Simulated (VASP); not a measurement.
# Ca5Mg (P-62m) in VASP: further runs, part 2 of 2

VASP 6.6.1. The steps go on from the part before.

## (5) Single point, PBEsol

This run uses another cell than the first one, of 39.12 Å³/atom.

INCAR

```
SYSTEM = Ca5Mg
ALGO     = Normal         ! electronic algorithm
EDIFF    = 1E-6           ! SCF threshold, eV
ENCUT    = 520            ! plane-wave cutoff, eV
GGA      = PS             ! functional
ISIF     = 2              ! what is computed and relaxed
ISMEAR   = 1              ! smearing method
LASPH    = .TRUE.         ! aspherical terms in the spheres
LCHARG   = .FALSE.        ! write CHGCAR
LREAL    = .FALSE.        ! projectors in reciprocal space
LWAVE    = .FALSE.        ! write WAVECAR
NBANDS   = 35             ! bands
NELM     = 100            ! most SCF steps
PREC     = Accurate       ! precision mode
SIGMA    = 0.1            ! smearing width, eV
```

KPOINTS

```
k-points
0
G
  4 4 4
  0 0 0
```

POSCAR

```
Ca5Mg
1.0
    6.6066120000      0.0000000000      0.0000000000
   -3.3033060000      5.7214940000      0.0000000000
    0.0000000000      0.0000000000      6.2102690000
Ca Mg
5 1
Direct
    0.6781060000      0.0000000000      0.5000000000
    0.3218940000      0.3218940000      0.5000000000
    0.0000000000      0.6781060000      0.5000000000
    0.6666666667      0.3333333333      0.0000000000
    0.3333333333      0.6666666667      0.0000000000
    0.0000000000      0.0000000000      0.0000000000
```

Potentials or basis: VASP PAW PBE potentials, release 64 (Ca_sv, Mg).

Started as:

```bash
cat potpaw_PBE.64/Ca_sv/POTCAR potpaw_PBE.64/Mg/POTCAR > POTCAR
mpirun -np 1 vasp_std > vasp.out
```

OUTCAR:

```text
SYSTEM = Ca5Mg
   EDIFF = 1E-6
   ENCUT = 520
   GGA = PS
   ISIF = 2
   ISMEAR = 1
   LASPH = .TRUE.
   LREAL = .FALSE.
   NELM = 100
   PREC = Accurate

 ion  position               nearest neighbor table
   1  0.678  0.000  0.500-
   2  0.322  0.322  0.500-
   3  0.000  0.678  0.500-
   4  0.667  0.333  0.000-
   5  0.333  0.667  0.000-
   6  0.000  0.000  0.000-

  LATTYP: Found a hexagonal cell.
 ALAT       =     6.6066120000
 C/A-ratio  =     0.9400081312

  Lattice vectors:

 A1 = (   6.6066120000,   0.0000000000,   0.0000000000)
 A2 = (  -3.3033060000,   5.7214940000,   0.0000000000)
 A3 = (   0.0000000000,   0.0000000000,   6.2102690000)

Analysis of symmetry for initial positions (statically):
=====================================================================
 Subroutine PRICEL returns:
 Original cell was already a primitive cell.

 Routine SETGRP: Setting up the symmetry group for a
 hexagonal supercell.

 Subroutine GETGRP returns: Found 12 space group operations
 (whereof 12 operations were pure point group operations)
 out of a pool of 24 trial point group operations.

The static configuration has the point symmetry D_3h.

Analysis of symmetry for dynamics (positions and initial velocities):
=====================================================================
 Subroutine PRICEL returns:
 Original cell was already a primitive cell.

 Routine SETGRP: Setting up the symmetry group for a
 hexagonal supercell.

 Subroutine GETGRP returns: Found 12 space group operations
 (whereof 12 operations were pure point group operations)
 out of a pool of 24 trial point group operations.

The dynamic configuration has the point symmetry D_3h.

 Subroutine INISYM returns: Found 12 space group operations
[... 109 lines left out ...]
   IALGO  =     38    algorithm
   IMIX   =      4    mixing-type and parameters
     AMIX     =   0.40;   BMIX     =  1.00
     AMIX_MAG =   1.60;   BMIX_MAG =  1.00
  volume/ion in A,a.u.               =      39.12       264.02
  Fermi-wavevector in a.u.,A,eV,Ry     =   0.990550  1.871868 13.349890  0.981189
  Thomas-Fermi vector in A             =   2.122228
   LORBIT       =      0    0 simple, 1 ext, 2 COOP (PROOUT), +10 PAW based schemes
   GGA     = PS    functional components
   LHFCALC =     F    Hartree Fock is set to
   AEXX    =    0.0000 exact exchange contribution
   IVDW    =     0    specifies the selected vdW correction
   LEPSILON=     F    determine dielectric tensor
   LRPA    =     F    only Hartree local field effects (RPA)
 non-spin polarized calculation
 Methfessel and Paxton  Order N= 1 SIGMA  =   0.10
  energy-cutoff  :      520.00
  volume of cell :      234.75
 maximum number of plane-waves:      6359
 NGX is ok and might be reduce to    50
   NGX = 25   NGY = 25   NGZ = 23

 number of electron      52.0000007 magnetization

 Free energy of the ion-electron system (eV)
  ---------------------------------------------------
  ext. energy  EPLUGINS =         0.00000000
  ---------------------------------------------------
  free energy    TOTEN  =       -12.36162896 eV

  energy without entropy =      -12.36628690  energy(sigma->0) =      -12.36318160

 E-fermi :   1.9612     XC(G=0):  -7.8819

 val. band max:        1.9079204258   @ k =   0.0000   0.0000   0.5000
 cond. band min:       1.9637211476   @ k =   0.2500   0.0000   0.5000
 fundamental gap:      0.0558007217
 Fermi energy:         1.9611820777

 k-point     1 :       0.0000    0.0000    0.0000
  band No.  band energies     occupation
      1     -39.9259      2.00000
      2     -39.9154      2.00000
      3     -39.8582      2.00000
      4     -39.8437      2.00000
      5     -39.8437      2.00000
      6     -21.0365      2.00000
[... 445 lines left out ...]
     34       3.6295     -0.00000
     35       3.6416     -0.00000

------------------------ aborting loop because EDIFF is reached ----------------------------------------

  FORCE on cell =-STRESS in cart. coord.  units (eV):
  Direction    XX          YY          ZZ          XY          YZ          ZX
  --------------------------------------------------------------------------------------
  -------------------------------------------------------------------------------------
  Total       -1.6011105     -1.6011106     -1.1480199     -0.0000000      0.0000000      0.0000000
  in kB      -10.9278126    -10.9278133     -7.8354029     -0.0000000      0.0000000      0.0000000
  external PRESSURE =      -9.8970096 kB  Pullay stress =       0.0000000 kB

 VOLUME and BASIS-vectors are now :
 -----------------------------------------------------------------------------
  energy-cutoff  :      520.00
  volume of cell :      234.75
      direct lattice vectors                 reciprocal lattice vectors
     6.606612000  0.000000000  0.000000000     0.151363513  0.087389762  0.000000000
    -3.303306000  5.721494000  0.000000000     0.000000000  0.174779524  0.000000000
     0.000000000  0.000000000  6.210269000     0.000000000  0.000000000  0.161023621

 POSITION                                       TOTAL-FORCE (eV/Angst)
 -----------------------------------------------------------------------------------
      4.47998      0.00000      3.10513         0.002316      0.000000      0.000000
      1.06331      1.84171      3.10513        -0.001158     -0.002006      0.000000
     -2.23999      3.87978      3.10513        -0.001158      0.002006      0.000000
      3.30331      1.90716      0.00000        -0.000000     -0.000000      0.000000
     -0.00000      3.81433      0.00000         0.000000      0.000000      0.000000
      0.00000      0.00000      0.00000         0.000000      0.000000      0.000000
 -----------------------------------------------------------------------------------
    total drift:                                0.000000      0.000000     -0.000000

  FREE ENERGIE OF THE ION-ELECTRON SYSTEM (eV)
  ---------------------------------------------------
  free  energy   TOTEN  =       -12.3616289554 eV

  energy  without entropy=      -12.3662869014  energy(sigma->0) =      -12.36318160
```

OSZICAR:

```text
N       E                     dE             d eps       ncg     rms          rms(c)
DAV:   1     0.509232000496E+03    0.50923E+03   -0.25059E+04   848   0.133E+03
DAV:   2     0.225245368082E+02   -0.48671E+03   -0.48068E+03   849   0.409E+02
DAV:   3    -0.818655584100E+01   -0.30711E+02   -0.30164E+02  1413   0.745E+01
DAV:   4    -0.122645701874E+02   -0.40780E+01   -0.40547E+01  1392   0.218E+01
DAV:   5    -0.124657296500E+02   -0.20116E+00   -0.20096E+00  1280   0.482E+00    0.527E+00
DAV:   6    -0.123793173247E+02    0.86412E-01   -0.29561E-01  1170   0.288E+00    0.305E+00
DAV:   7    -0.123639957105E+02    0.15322E-01   -0.84233E-02  1112   0.202E+00    0.738E-01
DAV:   8    -0.123617277371E+02    0.22680E-02   -0.89967E-03  1279   0.621E-01    0.104E-01
DAV:   9    -0.123616178216E+02    0.10992E-03   -0.13157E-03  1232   0.177E-01    0.451E-02
DAV:  10    -0.123616300040E+02   -0.12182E-04   -0.18510E-04  1296   0.590E-02    0.130E-02
DAV:  11    -0.123616295223E+02    0.48168E-06   -0.21222E-05  1176   0.309E-02    0.169E-03
DAV:  12    -0.123616289554E+02    0.56696E-06   -0.70418E-07   725   0.638E-03
   1 F= -.12361629E+02 E0= -.12363182E+02  d E =0.465795E-02
```

Wall time 1.8 min (1 thread of Intel Xeon Platinum 8488C (Sapphire Rapids), shared host); peak memory 0.37 GiB.

What came out:

* Free energy: -12.3616 eV
* Pressure: -1.0 GPa
* Band gap on the k mesh: zero (bands 26 and 27 overlap by 0.40 eV)

Forces in eV/Å, atoms in the order of the input:
```
Ca   0.002  0.000  0.000
Ca  -0.001 -0.002  0.000
Ca  -0.001  0.002  0.000
Ca   0.000  0.000  0.000
Ca   0.000  0.000  0.000
Mg   0.000  0.000  0.000
```

Stress tensor (GPa, compression positive):
```
-1.09  0.00  0.00
 0.00 -1.09  0.00
 0.00  0.00 -0.78
```

Caveat: the PAW data sets were made with another functional, which shifts forces and pressure a little.

## (6) Single point, PBEsol

This run uses another cell than the first one, of 40.69 Å³/atom.

INCAR

```
SYSTEM = Ca5Mg
  ALGO = Normal
  EDIFF = 1E-6
  ENCUT = 520
  GGA = PS
  ISIF = 2
  ISMEAR = 1
  LASPH = .True.
  LCHARG = .True.
  LELF = .True.
  LREAL = .False.
  LVHAR = .True.
  LWAVE = .False.
  NBANDS = 35
  NELM = 100
  PREC = Accurate
  SIGMA = 0.1
```

KPOINTS

```
k-points
0
Gamma
  4 4 4
  0 0 0
```

POSCAR, as its differences from that of step 5:

```diff
@@ -2,5 +2,5 @@
 1.0
-    6.6066120000      0.0000000000      0.0000000000
-   -3.3033060000      5.7214940000      0.0000000000
-    0.0000000000      0.0000000000      6.2102690000
+    6.6935510752      0.0000000000      0.0000000000
+   -3.3467755376      5.7967854500      0.0000000000
+    0.0000000000      0.0000000000      6.2919924376
 Ca Mg
```

Potentials or basis: VASP PAW PBE potentials, release 64 (Ca_sv, Mg).

Started as:

```bash
cat potpaw_PBE.64/Ca_sv/POTCAR potpaw_PBE.64/Mg/POTCAR > POTCAR
mpirun -np 1 vasp_std > vasp.out
```

OUTCAR:

```text
SYSTEM = Ca5Mg
   EDIFF = 1E-6
   ENCUT = 520
   GGA = PS
   ISIF = 2
   ISMEAR = 1
   LASPH = .True.
   LREAL = .False.
   NELM = 100
   PREC = Accurate

 ion  position               nearest neighbor table
   1  0.678  0.000  0.500-
   2  0.322  0.322  0.500-
   3  0.000  0.678  0.500-
   4  0.667  0.333  0.000-
   5  0.333  0.667  0.000-
[... 648 lines left out ...]
  Direction    XX          YY          ZZ          XY          YZ          ZX
  --------------------------------------------------------------------------------------
  -------------------------------------------------------------------------------------
  Total       -2.5834523     -2.5834525     -2.1120218      0.0000000     -0.0000000      0.0000000
  in kB      -16.9542676    -16.9542687    -13.8604389      0.0000000     -0.0000000      0.0000000
  external PRESSURE =     -15.9229917 kB  Pullay stress =       0.0000000 kB

 VOLUME and BASIS-vectors are now :
 -----------------------------------------------------------------------------
  energy-cutoff  :      520.00
  volume of cell :      244.14
      direct lattice vectors                 reciprocal lattice vectors
     6.693551075  0.000000000  0.000000000     0.149397530  0.086254702  0.000000000
    -3.346775538  5.796785450  0.000000000     0.000000000  0.172509403  0.000000000
     0.000000000  0.000000000  6.291992438     0.000000000  0.000000000  0.158932168

 POSITION                                       TOTAL-FORCE (eV/Angst)
 -----------------------------------------------------------------------------------
      4.53894      0.00000      3.14600         0.001821     -0.000000      0.000000
      1.07731      1.86595      3.14600        -0.000910     -0.001577     -0.000000
     -2.26947      3.93083      3.14600        -0.000910      0.001577      0.000000
      3.34678      1.93226      0.00000        -0.000000     -0.000000      0.000000
     -0.00000      3.86452      0.00000        -0.000000     -0.000000      0.000000
      0.00000      0.00000      0.00000        -0.000000     -0.000000      0.000000
 -----------------------------------------------------------------------------------
    total drift:                                0.000000      0.000000     -0.000000

  FREE ENERGIE OF THE ION-ELECTRON SYSTEM (eV)
  ---------------------------------------------------
  free  energy   TOTEN  =       -12.2872002702 eV

  energy  without entropy=      -12.2914030204  energy(sigma->0) =      -12.28860119
```

OSZICAR:

```text
N       E                     dE             d eps       ncg     rms          rms(c)
DAV:   1     0.496872825959E+03    0.49687E+03   -0.25071E+04   864   0.132E+03
DAV:   2     0.227977128183E+02   -0.47408E+03   -0.46836E+03   840   0.404E+02
DAV:   3    -0.794235411147E+01   -0.30740E+02   -0.30017E+02  1402   0.725E+01
DAV:   4    -0.121694116578E+02   -0.42271E+01   -0.41980E+01  1384   0.221E+01
DAV:   5    -0.123760890089E+02   -0.20668E+00   -0.20648E+00  1272   0.495E+00    0.536E+00
DAV:   6    -0.123013302416E+02    0.74759E-01   -0.30564E-01  1160   0.289E+00    0.309E+00
DAV:   7    -0.122893833258E+02    0.11947E-01   -0.85575E-02  1120   0.204E+00    0.705E-01
DAV:   8    -0.122872843354E+02    0.20990E-02   -0.85805E-03  1272   0.591E-01    0.103E-01
DAV:   9    -0.122871875315E+02    0.96804E-04   -0.13934E-03  1264   0.174E-01    0.464E-02
DAV:  10    -0.122872018124E+02   -0.14281E-04   -0.16687E-04  1285   0.608E-02    0.135E-02
DAV:  11    -0.122871996539E+02    0.21585E-05   -0.22822E-05  1208   0.295E-02    0.309E-03
DAV:  12    -0.122872002702E+02   -0.61630E-06   -0.69175E-07   725   0.654E-03
   1 F= -.12287200E+02 E0= -.12288601E+02  d E =0.420275E-02
```

stdout:

```text
POSCAR found type information on POSCAR CaMg
 POSCAR found :  2 types and       6 ions
 scaLAPACK will be used
 -----------------------------------------------------------------------------
|                                                                             |
|                                                                             |
|     You enforced a specific xc type in the INCAR file but a different       |
|     I HOPE YOU KNOW WHAT YOU ARE DOING!                                     |
|                                                                             |
 -----------------------------------------------------------------------------

 LDA part: xc-table for (Slater+PW92), standard interpolation
 POSCAR, INCAR and KPOINTS ok, starting setup
 FFT: planning ... GRIDC
 FFT: planning ... GRID_SOFT
 FFT: planning ... GRID
 WAVECAR not read
 entering main loop
```

Run time: 99 s. Hardware: 1 thread of Intel Xeon Platinum 8488C (Sapphire Rapids), shared host; peak memory 0.37 GiB.

Results:

* Free energy: -12.2872 eV
* Pressure: -1.6 GPa
* Band gap on the k mesh: zero (bands 26 and 27 overlap by 0.43 eV)

Stress tensor (GPa, compression positive):
```
-1.70  0.00  0.00
 0.00 -1.70  0.00
 0.00  0.00 -1.39
```

Levels at points of the mesh, in eV from the Fermi level:
```csv
k point,band 22,band 23,band 24,band 25,band 26,band 27,band 28,band 29,band 30,band 31
"(0.00, 0.00, 0.00)",-1.31,-0.49,-0.49,-0.35,-0.27,-0.23,0.02,0.02,0.69,0.69
"(0.50, 0.00, 0.00)",-2.93,-1.27,-0.86,-0.26,-0.08,0.17,0.20,0.37,0.52,0.90
"(0.00, 0.00, 0.50)",-3.14,-0.09,-0.09,-0.06,0.19,0.19,0.21,0.38,0.56,0.61
"(0.50, 0.00, 0.50)",-2.10,-2.05,-1.88,-0.72,-0.58,-0.08,0.08,1.00,1.09,1.24
```

Caveat: the PAW data sets were made with another functional, which shifts forces and pressure a little.

## (7) Summary

| cell | gap on the mesh (eV) | pressure (GPa) |
| --- | --- | --- |
| a = 6.331, b = 6.331, c = 5.951 Å, angles 90.0, 90.0, 120.0°, 6 atoms | none | 1.7 |
| a = 6.426, b = 6.426, c = 6.040 Å, angles 90.0, 90.0, 120.0°, 6 atoms | none | 0.6 |
| a = 6.517, b = 6.517, c = 6.126 Å, angles 90.0, 90.0, 120.0°, 6 atoms | none | -0.3 |
| a = 6.607, b = 6.607, c = 6.210 Å, angles 90.0, 90.0, 120.0°, 6 atoms | none | -1.0 |
| a = 6.694, b = 6.694, c = 6.292 Å, angles 90.0, 90.0, 120.0°, 6 atoms | none | -1.6 |

Alike in all rows: task single point; level PBEsol; potentials or basis VASP PAW PBE potentials, release 64 (Ca_sv, Mg); no spin polarisation; k mesh 4 × 4 × 4; cutoff (eV) 520; smearing methfessel-paxton 0.1 eV.

Caveats: the PAW data sets were made with another functional, which shifts forces and pressure a little.

Absolute energies hang on the potentials; compare differences alone.
